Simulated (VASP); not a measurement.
This VASP 6.6.1 run on InCo3N needs a look.

File INCAR:

```
ALGO = Fast
EDIFF = 1E-14
ENCUT = 900
GGA = PS
GGA_COMPAT = False
ISIF = 2
ISMEAR = 0
IVDW = 13
LASPH = True
LCHARG = False
LDAU = True
LDAUJ = 0 1 0
LDAUL = -1 2 -1
LDAUPRINT = 1
LDAUTYPE = 1
LDAUU = 0 5 0
LMAXMIX = 4
LORBIT = 11
LORBMOM = True
LREAL = False
LSORBIT = True
LWAVE = False
MAGMOM = 0 0 0 1.414 1.414 0 1.414 1.414 0 1.414 1.414 0 0 0 0
NELM = 68
PREC = Accurate
SIGMA = 0.05
```

The input KPOINTS:

```
k-points
0
Gamma
  5 5 5
```

File POSCAR:

```
InCo3N
1.0
    3.8271013967      0.0000000000      0.0000000000
    0.0000000000      3.8271013967      0.0000000000
    0.0000000000      0.0000000000      3.8271013967
In Co N
1 3 1
Direct
    0.0000000000      0.0000000000      0.0000000000
    0.0000000000      0.5000000000      0.5000000000
    0.5000000000      0.0000000000      0.5000000000
    0.5000000000      0.5000000000      0.0000000000
    0.5000000000      0.5000000000      0.5000000000
```

Potentials or basis: VASP PAW PBE potentials, release 64 (In_d, Co, N_h).

The run is started by

```console
$ cat potpaw_PBE.64/In_d/POTCAR potpaw_PBE.64/Co/POTCAR potpaw_PBE.64/N_h/POTCAR > POTCAR
$ mpirun -np 1 vasp_ncl > vasp.out
```

OUTCAR:

```text
EDIFF = 1E-14
   ENCUT = 900
   GGA = PS
   ISIF = 2
   ISMEAR = 0
   IVDW = 13
   LASPH = True
   LORBIT = 11
   LREAL = False
   LSORBIT = True
   NELM = 68
   PREC = Accurate

 ion  position               nearest neighbor table
   1  0.000  0.000  0.000-   2 2.71   3 2.71   4 2.71   2 2.71   3 2.71   2 2.71   4 2.71   2 2.71
                             3 2.71   4 2.71   3 2.71   4 2.71
   2  0.000  0.500  0.500-   5 1.91   5 1.91   4 2.71   1 2.71   1 2.71   4 2.71   1 2.71   3 2.71
                             1 2.71   3 2.71   4 2.71   3 2.71   4 2.71   3 2.71
   3  0.500  0.000  0.500-   5 1.91   5 1.91   4 2.71   1 2.71   1 2.71   4 2.71   2 2.71   4 2.71
                             2 2.71   4 2.71   1 2.71   2 2.71   1 2.71   2 2.71
   4  0.500  0.500  0.000-   5 1.91   5 1.91   3 2.71   1 2.71   2 2.71   3 2.71   2 2.71   1 2.71
                             3 2.71   3 2.71   1 2.71   2 2.71   2 2.71   1 2.71
[... 365 lines left out ...]
    2        0.414   0.538   7.078   8.029
    3        0.414   0.538   7.078   8.029
    4        0.414   0.538   7.078   8.030
    5        0.763   1.922   0.000   2.684
--------------------------------------------------
tot          2.954   4.543  31.164  38.661

 magnetization (x)

# of ion       s       p       d       tot
------------------------------------------
    1        0.028  -0.072  -0.011  -0.055
    2        0.012   0.001   1.275   1.288
    3        0.012   0.001   1.274   1.287
    4        0.012   0.001   1.274   1.286
    5       -0.004   0.021   0.000   0.017
--------------------------------------------------
tot          0.061  -0.049   3.811   3.823

 magnetization (y)

# of ion       s       p       d       tot
------------------------------------------
    1        0.028  -0.072  -0.011  -0.055
    2        0.012   0.001   1.274   1.287
    3        0.012   0.001   1.275   1.288
    4        0.012   0.001   1.274   1.286
    5       -0.004   0.021   0.000   0.017
--------------------------------------------------
tot          0.061  -0.049   3.811   3.823

 magnetization (z)

# of ion       s       p       d       tot
------------------------------------------
    1        0.000   0.000   0.000   0.000
    2       -0.000   0.000   0.000   0.000
    3        0.000  -0.000  -0.000  -0.000
    4        0.000   0.000   0.000   0.000
    5        0.000   0.000   0.000   0.000
--------------------------------------------------
tot          0.000  -0.000   0.000  -0.000
```

On the terminal:

```text
POSCAR found type information on POSCAR InCoN
 POSCAR found :  3 types and       5 ions
[... 34 lines left out ...]

 soft stop encountered!  aborting job ...
```

Problem. How did it end, and where is the flaw?

Solution. The run was cut off at its time limit. The input holds a flaw that was put in on purpose: threshold below the noise (EDIFF = 1e-14).

Cost: the VASP run behind this (5 atoms in its input) was stopped at its time limit after 6 min of wall time on one MPI rank of AMD EPYC 7R43 (Zen 3). The host was shared, so the time is rough.
